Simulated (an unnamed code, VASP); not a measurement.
# RbBr in two plane-wave programs

Wanted: the spread between two codes on one cell, functional and k mesh. The cell is taken from a series of runs on this material, whose earlier steps may have relaxed, scaled, displaced or heated it; both programs get it as it stands.

Program: the unnamed code. Level of theory: plane waves, with VASP 6.6.1 beside it; PBE. Results are calculated unless marked as measured.

### 1. Set-up

Symmetry: Fm-3m, No. 225, cubic system. Conventional cell: a = 7.017 Å, b = 7.017 Å, c = 7.017 Å, α = 90.00°, β = 90.00°, γ = 90.00°. Rb has 6 Br at 3.51 Å nearest. Br has 6 Rb at 3.51 Å nearest. Farther neighbours and most contacts between anions are not listed.

As a file:

```xyz
2
Lattice="0.0000 3.5087 3.5087 3.5087 0.0000 3.5087 3.5087 3.5087 0.0000" Properties=species:S:1:pos:R:3 pbc="T T T"
Rb    0.0000    0.0000    0.0000
Br    3.5087    3.5087    3.5087
```

### 2. VASP: relaxation of cell and atoms, PBE

The relaxed volume is the usual yardstick between codes: in a stiff, nearly cubic crystal its relative difference is about their pressure difference at one cell divided by the bulk modulus.

Lines of VASP's logs that name or quote its potential files are left out.

INCAR

```
SYSTEM = RbBr
PREC = Accurate
ENCUT = 500
EDIFF = 1E-07
NELM = 120
ISMEAR = 0
SIGMA = 0.01
LREAL = .FALSE.
ALGO = Normal
GGA = PE
NBANDS = 14
LORBIT = 11
LWAVE = .FALSE.
LCHARG = .FALSE.
ISIF = 3
IBRION = 2
NSW = 80
EDIFFG = -0.005
LASPH = .TRUE.
GGA_COMPAT = .FALSE.
NELMIN = 4
EFERMI = MIDGAP
```

POSCAR

```
RbBr
1.0
    0.0000000000      3.5086790000      3.5086790000
    3.5086790000      0.0000000000      3.5086790000
    3.5086790000      3.5086790000      0.0000000000
Rb Br
1 1
Direct
    0.0000000000      0.0000000000      0.0000000000
    0.5000000000      0.5000000000      0.5000000000
```

KPOINTS

```
Automatic mesh
0
Gamma
8 8 8
0 0 0
```

The projector-augmented-wave data sets are Rb_sv and Br (PBE family, release 64).

Launch:

```
> mpirun -np 1 vasp_std
```

Numbers of over 12 decimals in the logs are rounded to 6 here.

The log of the run:

```text
[banner, memory and clock lines left out]
running    1 mpi-ranks, on    1 nodes
 distrk:  each k-point on    1 cores,    1 groups
 distr:  one band on    1 cores,    1 groups

 POSCAR found type information on POSCAR RbBr
 POSCAR found :  2 types and       2 ions
 LDA part: xc-table for (Slater+PW92), standard interpolation
 POSCAR, INCAR and KPOINTS ok, starting setup
 FFT: planning ... GRIDC
 FFT: planning ... GRID_SOFT
 FFT: planning ... GRID
 WAVECAR not read
 entering main loop
       N       E                     dE             d eps       ncg     rms          rms(c)
DAV:   1     0.867832650436E+02    0.86783E+02   -0.64481E+03   812   0.936E+02
DAV:   2     0.127984125634E+00   -0.86655E+02   -0.79350E+02  1104   0.167E+02
DAV:   3    -0.615840634311E+01   -0.62864E+01   -0.62574E+01  1060   0.484E+01
DAV:   4    -0.635177654354E+01   -0.19337E+00   -0.19330E+00  1178   0.765E+00
DAV:   5    -0.635397584484E+01   -0.21993E-02   -0.21993E-02  1074   0.754E-01    0.260E+00
DAV:   6    -0.612138648386E+01    0.23259E+00   -0.31474E-01   980   0.253E+00    0.170E+00
DAV:   7    -0.610178210117E+01    0.19604E-01   -0.14234E-01  1064   0.181E+00    0.895E-01
DAV:   8    -0.611446768453E+01   -0.12686E-01   -0.16532E-02   902   0.764E-01    0.111E-01
DAV:   9    -0.611507270149E+01   -0.60502E-03   -0.92911E-04  1104   0.157E-01    0.721E-02
DAV:  10    -0.611554648732E+01   -0.47379E-03   -0.55030E-04   830   0.141E-01    0.211E-02
DAV:  11    -0.611555388789E+01   -0.74006E-05   -0.38054E-05  1052   0.348E-02    0.150E-02
DAV:  12    -0.611555837796E+01   -0.44901E-05   -0.14053E-05   842   0.199E-02    0.249E-03
DAV:  13    -0.611555865993E+01   -0.28198E-06   -0.37726E-07  1122   0.363E-03    0.286E-03
DAV:  14    -0.611555865568E+01    0.42562E-08   -0.27725E-07   854   0.280E-03
   1 F= -.61155587E+01 E0= -.61155587E+01  d E =-.611556E+01
 curvature:   0.00 expect dE= 0.000E+00 dE for cont linesearch  0.000E+00
 trial: gam= 0.00000 g(F)=  0.391E-60 g(S)=  0.839E-05 ort = 0.000E+00 (trialstep = 0.100E+01)
 search vector abs. value=  0.839E-05
 bond charge predicted
       N       E                     dE             d eps       ncg     rms          rms(c)
DAV:   1    -0.611562072699E+01   -0.62067E-04   -0.10493E-03   836   0.199E-01    0.355E-02
DAV:   2    -0.611557668125E+01    0.44046E-04   -0.84636E-05  1078   0.551E-02    0.158E-02
DAV:   3    -0.611556556080E+01    0.11120E-04   -0.35483E-05  1216   0.331E-02    0.486E-03
DAV:   4    -0.611556509352E+01    0.46728E-06   -0.92605E-07  1120   0.506E-03    0.255E-03
DAV:   5    -0.611556473023E+01    0.36330E-06   -0.23639E-07  1092   0.278E-03    0.116E-03
DAV:   6    -0.611556456323E+01    0.16700E-06   -0.29662E-08   538   0.144E-03    0.309E-04
DAV:   7    -0.611556451984E+01    0.43387E-07   -0.45891E-09   478   0.453E-04
   2 F= -.61155645E+01 E0= -.61155645E+01  d E =-.586416E-05
 trial-energy change:   -0.000006  1 .order   -0.000006   -0.000008   -0.000004
 step:   1.9869(harm=  1.9869)  dis= 0.00000  next Energy=    -6.115567 (dE=-0.834E-05)
 reached required accuracy - stopping structural energy minimisation
```

OUTCAR, selected parts (step 2):

```text
ion  position               nearest neighbor table
   1  0.000  0.000  0.000-   2 3.51   2 3.51   2 3.51   2 3.51   2 3.51   2 3.51
   2  0.500  0.500  0.500-   1 3.51   1 3.51   1 3.51   1 3.51   1 3.51   1 3.51

  LATTYP: Found a face centered cubic cell.
 ALAT       =     7.0173580000

 Subroutine GETGRP returns: Found 48 space group operations
 (whereof 48 operations were pure point group operations)

The static configuration has the point symmetry O_h .

 Found     29 irreducible k-points:

   k-points           NKPTS =     29   k-points in BZ     NKDIM =     29   number of bands    NBANDS=     14

   dimension x,y,z NGX =    36 NGY =   36 NGZ =   36
   dimension x,y,z NGXF=    72 NGYF=   72 NGZF=   72

   ENCUT  =  500.0 eV  36.75 Ry    6.06 a.u.   9.05  9.05  9.05*2*pi/ulx,y,z

   NELECT =      16.0000    total number of electrons

 k-points in reciprocal lattice and weights: Automatic mesh
   0.00000000  0.00000000  0.00000000       0.002
   0.12500000  0.00000000  0.00000000       0.016
   0.25000000  0.00000000  0.00000000       0.016
   0.37500000  0.00000000  0.00000000       0.016
   0.50000000  0.00000000  0.00000000       0.008
   0.12500000  0.12500000  0.00000000       0.012
   0.25000000  0.12500000  0.00000000       0.047
   0.37500000  0.12500000  0.00000000       0.047
   0.50000000  0.12500000  0.00000000       0.047
[...]
-0.37500000  0.50000000  0.12500000       0.023
  -0.25000000  0.50000000  0.25000000       0.012

 average (electrostatic) potential at core
       1 -38.8889       2 -64.9300

 E-fermi :   0.0856

 k-point     1 :       0.0000    0.0000    0.0000
  band No.  band energies     occupation
    ...
      4     -10.6491      2.00000
      5     -10.6491      2.00000
      6      -2.0082      2.00000
      7      -2.0082      2.00000
      8      -2.0082      2.00000
      9       2.1794      0.00000
     10       5.2432      0.00000
     11       5.2432      0.00000
     12       5.2432      0.00000
     13       6.0833      0.00000
    ...

 k-point     2 :       0.1250    0.0000    0.0000
  band No.  band energies     occupation
    ...
      4     -10.6502      2.00000
      5     -10.6447      2.00000
      6      -2.1703      2.00000
      7      -2.0545      2.00000
      8      -2.0545      2.00000
      9       2.5280      0.00000
     10       5.1438      0.00000
     11       5.4165      0.00000
     12       5.4165      0.00000
     13       6.2898      0.00000
    ...

 k-point     3 :       0.2500    0.0000    0.0000
  band No.  band energies     occupation
    ...
      4     -10.6526      2.00000
      5     -10.6340      2.00000
      6      -2.5016      2.00000
      7      -2.1620      2.00000
      8      -2.1620      2.00000
      9       3.3692      0.00000
     10       5.0736      0.00000
     11       5.9152      0.00000
     12       5.9152      0.00000
     13       6.8575      0.00000
    ...

  Total        0.0053495      0.0053495      0.0053495      0.0000000      0.0000000      0.0000000
  in kB        0.0991351      0.0991351      0.0991351      0.0000000      0.0000000      0.0000000
  external PRESSURE =       0.0991351 kB  Pullay stress =       0.0000000 kB

  energy-cutoff  :      500.00
  volume of cell :       86.46
      direct lattice vectors                 reciprocal lattice vectors
     0.000000000  3.509590527  3.509590527    -0.142466762  0.142466762  0.142466762
     3.509590527  0.000000000  3.509590527     0.142466762 -0.142466762  0.142466762
     3.509590527  3.509590527  0.000000000     0.142466762  0.142466762 -0.142466762

 POSITION                                       TOTAL-FORCE (eV/Angst)
 -----------------------------------------------------------------------------------
      0.00000      3.50959      3.50959        -0.000000     -0.000000     -0.000000
      3.50959      3.50959      3.50959         0.000000      0.000000      0.000000
 -----------------------------------------------------------------------------------
    total drift:                               -0.000000     -0.000000      0.000000

  FREE ENERGIE OF THE ION-ELECTRON SYSTEM (eV)
  ---------------------------------------------------
  free  energy   TOTEN  =        -6.1155645198 eV

  energy  without entropy=       -6.1155645198  energy(sigma->0) =       -6.11556452

 reached required accuracy - stopping structural energy minimisation

 total charge
# of ion       s       p       d       tot
------------------------------------------
    1        1.939   5.351   0.019   7.309
    2        1.600   3.289   0.001   4.890
--------------------------------------------------
tot          3.538   8.640   0.020  12.198

[... 3 further parts left out ...]
```

### 3. The unnamed code: relaxation of cell and atoms, PBE

The unnamed code runs on its default PAW (the set named soft_2) files.

The same cell, functional and mesh now go to the unnamed code, which takes its cutoff from its data sets.

input.yaml

```yaml
crystal:
  lattice:
    - [0.0, 3.5086791881, 3.5086791881]
    - [3.5086791881, 0.0, 3.5086791881]
    - [3.5086791881, 3.5086791881, 0.0]
  atoms:
    - { symbol: Rb, position: [0.0, 0.0, 0.0] }
    - { symbol: Br, position: [0.5, 0.5, 0.5] }
kpoints:
  mp_grid: { grid: [8, 8, 8] }
hamiltonian:
  xc: pbe
scf:
  occupations: { method: fixed }
output:
  forces: true
  stress: true
  eigenvalues: true
relax:
  adjacent_minimum: "off"
  f_tol: 0.001
  max_steps: 60
  cell: { stress_tol: 0.01 }
```

Launch:

```
> dft run input.yaml --threads 2 --pin off --max-ram 5120MiB --backend cpu --events-out ev --progress --plain --runs-dir out
```

The log of the run:

```text
Engine: dft, aarch64-unknown-linux-gnu
Pseudopotentials: kind: paw
Pseudopotential: Rb, paw, valence charge 9, recommended cutoff 420 eV (normal), Rb.paw
Pseudopotential: Br, paw, valence charge 7, recommended cutoff 420 eV (normal), Br.paw
Functional definition: PBE
  parameter kappa = 0.804
  parameter beta = 0.066725
  exchange = pbe_x(kappa = kappa, mu = beta*pi^2/3)
  correlation = pbe_c(beta = beta)
Crystal: 2 atoms, lattice volume = 86.390 Å³
Basis set: ecut = 420 eV, 1687 PW (Γ), exchange–correlation on 72×72×72 points (8 copies of the dense FFT grid, shifted against one another)
Bands: 12, of which v1, the nominal top of the filled ones, is band 8 counted from 1 (7 counted from 0)
Symmetry: 48 space group operations
Space group: Fm-3m (ITA 225), of the structure as read, at distance tolerance 4.4e-5 Å
k-points: 29 of 512
Non-local potential: Rb, projectors of the file, l = 0: 3, l = 1: 2, l = 2: 2
Non-local potential: Br, projectors of the file, l = 0: 2, l = 1: 2, l = 2: 2
PAW form: soft (Blöchl's): semilocal exchange-correlation on the pseudo side does not see the compensation charge
PAW one-centre angular grid: Rb, 110 points (default); XC on 64 Gauss nodes
PAW one-centre angular grid: Br, 110 points (default); XC on 64 Gauss nodes
Initial density: superposition of atomic densities (neutral atoms: chi_scale 0, normalization atom), corrected by the library's trained network
Initial wavefunctions: pseudopotential atomic-orbital guess
Functional: x = pbe(κ = 0.804, μ = 0.219515), c = pbe(β = 0.066725)
SCF iter   1: F=—  HF=-6054.070272 eV  |F-HF|=—  |Δ(HF+E_count)|=         —  Δρ=2.20e-4  dr2=9.62e-5  ethr=1.77e-3  ⟨swp⟩=6.2  Hψ=2004  notcnv=0  defer=52
preconditioner: auto → none  [insulator: Δε(μ)=4.184 eV  Ē_g=13.202 eV  n_scr=14 (ndim 8)  ℏωp=14.9 eV  f_vac=0.093  ε∞_Penn≈2.3]
SCF iter   2: F=—  HF=-6054.070536 eV  |F-HF|=—  |Δ(HF+E_count)|=   2.64e-4  Δρ=8.54e-5  dr2=8.60e-6  ethr=6.01e-7  ⟨swp⟩=3.2  Hψ=1068  notcnv=0  defer=56
SCF iter   3: F=—  HF=-6054.070559 eV  |F-HF|=—  |Δ(HF+E_count)|=   2.30e-5  Δρ=3.62e-5  dr2=8.85e-7  ethr=5.38e-8  ⟨swp⟩=2.2  Hψ=608  notcnv=0  defer=56
SCF iter   4: F=—  HF=-6054.070562 eV  |F-HF|=—  |Δ(HF+E_count)|=   2.92e-6  Δρ=1.52e-5  dr2=3.89e-7  ethr=5.53e-9  ⟨swp⟩=2.0  Hψ=551  notcnv=0  defer=56
iter 5 did not close the SCF: its close was put off for the readings that it lacked (scf_convergence_deferred on its scf_iter line)
SCF iter   5: F=-6054.070563 eV  HF=-6054.070563 eV  |F-HF|=3.38e-9  |Δ(HF+E_count)|=   9.32e-8  Δρ=3.50e-6  dr2=2.05e-8  ethr=2.43e-9  ⟨swp⟩=2.0  Hψ=435  notcnv=0  defer=56
SCF iter   6: F=-6054.070563 eV  HF=-6054.070563 eV  |F-HF|=7.59e-10  |Δ(HF+E_count)|=   1.45e-8  Δρ=3.18e-7  dr2=8.93e-11  ethr=1.28e-10  ⟨swp⟩=8.4  Hψ=2247  notcnv=0
SCF 1 converged in 6 iterations: F = -6054.070563 eV  dr2 = 8.93e-11
  greatest PAW one-centre occupation: 0.973 electrons in one spin orbital (limit 2), on the Rb atom at site 0 (counted from 0), in its partial waves of l = 0
relax step   1: F+E_penalty+E_count = -6054.07056252 eV  Δ(F+E_penalty+E_count) = +0.000e0 eV  max|allowed force component| = 8.250e-30 eV/Å  Δτ_max = 0.0000 Å  P = +0.003 GPa  Ω = 86.390 Å³  (6 SCF iters, dr2 threshold 1.00e-7 eV, accepted)
Initial density: handed on by an earlier stage of this run
Initial wavefunctions: pseudopotential atomic-orbital guess (no wavefunctions were taken with the density)
iter 1 solved again at ethr=2.64e-6 eV; its pass at ethr=3.10e-3 eV (dr2=4.22e-4 eV) is discarded
SCF iter   1: F=—  HF=-6054.070558 eV  |F-HF|=—  |Δ(HF+E_count)|=         —  Δρ=2.27e-6  dr2=1.70e-9  ethr=2.64e-6  ⟨swp⟩=3.3  Hψ=2951  notcnv=0  defer=56
eigensolver tolerance schedule: the retry pair's looser diagonalisation over-reported the residual by 247480.73 of it (diagonalisation noise at an unbounded share of the residual, at the tolerance the schedule requests for it); recorded, not acted on — ethr = c·dr2/N_el stays at c = 1.0e-1
preconditioner: auto → none  [insulator: Δε(μ)=4.191 eV  Ē_g=13.202 eV  n_scr=14 (ndim 8)  ℏωp=14.9 eV  f_vac=0.092  ε∞_Penn≈2.3]
SCF iter   2: F=—  HF=-6054.070563 eV  |F-HF|=—  |Δ(HF+E_count)|=   4.87e-6  Δρ=1.27e-6  dr2=6.74e-10  ethr=1.07e-11  ⟨swp⟩=5.0  Hψ=1112  notcnv=0  defer=53
SCF iter   3: F=—  HF=-6054.070563 eV  |F-HF|=—  |Δ(HF+E_count)|=  3.18e-11  Δρ=8.09e-7  dr2=2.50e-10  ethr=4.21e-12  ⟨swp⟩=1.0  Hψ=348  notcnv=0  defer=53
SCF iter   4: F=—  HF=-6054.070563 eV  |F-HF|=—  |Δ(HF+E_count)|=  1.18e-10  Δρ=3.05e-7  dr2=4.48e-11  ethr=1.57e-12  ⟨swp⟩=2.3  Hψ=450  notcnv=0  defer=53
SCF iter   5: F=-6054.070563 eV  HF=-6054.070563 eV  |F-HF|=1.82e-12  |Δ(HF+E_count)|=  1.73e-11  Δρ=3.46e-8  dr2=5.63e-13  ethr=1.00e-12  ⟨swp⟩=9.2  Hψ=2616  notcnv=0
SCF 2 converged in 5 iterations: F = -6054.070563 eV  dr2 = 5.63e-13
relax step   2: F+E_penalty+E_count = -6054.07056252 eV  Δ(F+E_penalty+E_count) = -1.610e-10 eV  max|allowed force component| = 8.645e-30 eV/Å  Δτ_max = 0.0000 Å  P = +0.003 GPa  Ω = 86.390 Å³  stress off target by 2.57e-3 GPa  SCF on the basis re-selected at this cell (its energy is not comparable with the rows above)  (5 SCF iters)
basis re-selected at this cell: Δ(F+E_penalty+E_count) = -1.610e-10 eV, ΔP = +0.000 GPa vs the last step (what re-selecting the basis moved, of the pressure what is left beyond the Pulay correction that the steps carried, after the strain that the cell walked since its last selection, with what the two solves' SCF thresholds leave and, on support functions, any second-order correction that the steps lacked; it is no  [...]
SCF converged after 5 iterations
Free energy (F): -6054.070563 eV
Harris-Foulkes:  -6054.070563 eV  (|F-HF|=1.82e-12)
Internal energy: -6054.070563 eV  (E = F + TS)
E sigma→0 (E₀):  -6054.070563 eV
Fermi energy:    0.764038 eV
--- Per-component energies (eV) ---
  E_band       = -115.214648
  E_kinetic    = 326.593182
  E_local      = -826.927111  (includes V_loc(G=0)·N_el)
  E_nonlocal   = 243.230092
  E_hartree    = 215.981177
  E_xc         = -395.987171
  E_vxc        = -241.581391  (∫ρ·V_xc dr)
  E_paw        = -4864.554156  (= ΣΔE_a)
  E_vpaw       = -48.491765  (= ΣTr[D̂ρ^β])
  E_aug_tail   = -0.000001  (compensation charges beyond the density's cutoff)
  E_ewald      = -752.406575
  E_smearing   = -0.000000  (= −TS)
  E_closure    = 0.000000  (closes the sum)
  Σ components = -6054.070563   (vs F -6054.070563, Δ=0.00e0)
--- Forces (eV/Å), atoms counted from 1 ---
  atom   1  Rb    -0.00000000     0.00000000     0.00000000
  atom   2  Br     0.00000000    -0.00000000     0.00000000
  max |Σ_I F_I| component: 1.64e-29 eV/Å
--- Stress (GPa, compression-positive) ---
        0.002574      -0.000000      -0.000000
        0.000000       0.002574      -0.000000
        0.000000      -0.000000       0.002574
  P = ⅓ Tr σ = 0.0026 GPa (0.026 kbar)
--- Band table (eV; the first three rows and the last of 29) ---
  k-point 0: bands = [... 4 lower, -7.8744, 0.7640, 0.7640, 0.7640, 4.9550, 8.0185, 8.0185, 8.0185]
  k-point 1: bands = [... 4 lower, -7.8700, 0.6020, 0.7179, 0.7179, 5.3040, 7.9180, 8.1915, 8.1915]
  k-point 2: bands = [... 4 lower, -7.8592, 0.2709, 0.6107, 0.6107, 6.1460, 7.8468, 8.6892, 8.6892]
  k-point 28: bands = [... 4 lower, -7.8632, 0.3388, 0.4362, 0.4362, 7.7671, 7.7671, 8.7336, 9.0936]
--- Relaxed structure (1 steps of the walk, 1 accepted, 1 SCFs on fresh bases) ---
  F+E_penalty+E_count = -6054.07056252 eV   max|allowed force component| = 8.645e-30 eV/Å   (the final SCF, on the basis selected at the relaxed cell)
  cell:  # Å, volume = 86.3895 Å³
    - [0.0, 3.5086791881, 3.5086791881]
    - [3.5086791881, 0.0, 3.5086791881]
    - [3.5086791881, 3.5086791881, 0.0]
  atoms:
    - { symbol: Rb, position: [0.0, 0.0, 0.0] }
    - { symbol: Br, position: [0.5, 0.5, 0.5] }
```

The job ended after 2.5 s (2 threads of Arm Neoverse V1, shared host).

### 4. Comparison

Known differences besides the potentials themselves: fixed occupations in the unnamed code, narrow Gaussian smearing in VASP; the cutoff is 420 eV in the unnamed code and 500 eV in VASP; the unnamed code adds a Pulay correction to the stress that steers its cell, VASP none. Total energies have different zeros and are not compared.

The two programs side by side:

```tsv
quantity	unnamed code	VASP	difference
volume (Å³)	86.39	86.46	-0.08 %
edge a after relaxation, in the typed setting (Å)	4.962	4.963	-0.03 %
```

### 5. Outcome

| Item | Value |
| --- | --- |
| difference in volume (relaxation of cell and atoms, PBE) | -0.078 % |

In words: The difference in volume is -0.078 % (relaxation of cell and atoms, PBE), within the 1.2 % picked in this series as the mark of a large difference, as far as the stopping tolerances let one tell. 1 further pair of this series is not shown here. Such differences can come from data sets, numerical settings and the points named under the comparisons, not from the functional's error against experiment.

[Lines on the potential files, build, host, timing and source positions are cut from VASP's logs without a mark.]

[Logs are printed without paths, hosts, clocks, repeated set-up lines and the standing remarks that a program may print on its own settings, such as how far it seeks lower states.]

[Hosts, paths, dates, database ids (printed as entryN), source tags and the programs' standing remarks are cut or masked in the printed files.]

[VASP runs that did not converge can be left out without a line of their own.]
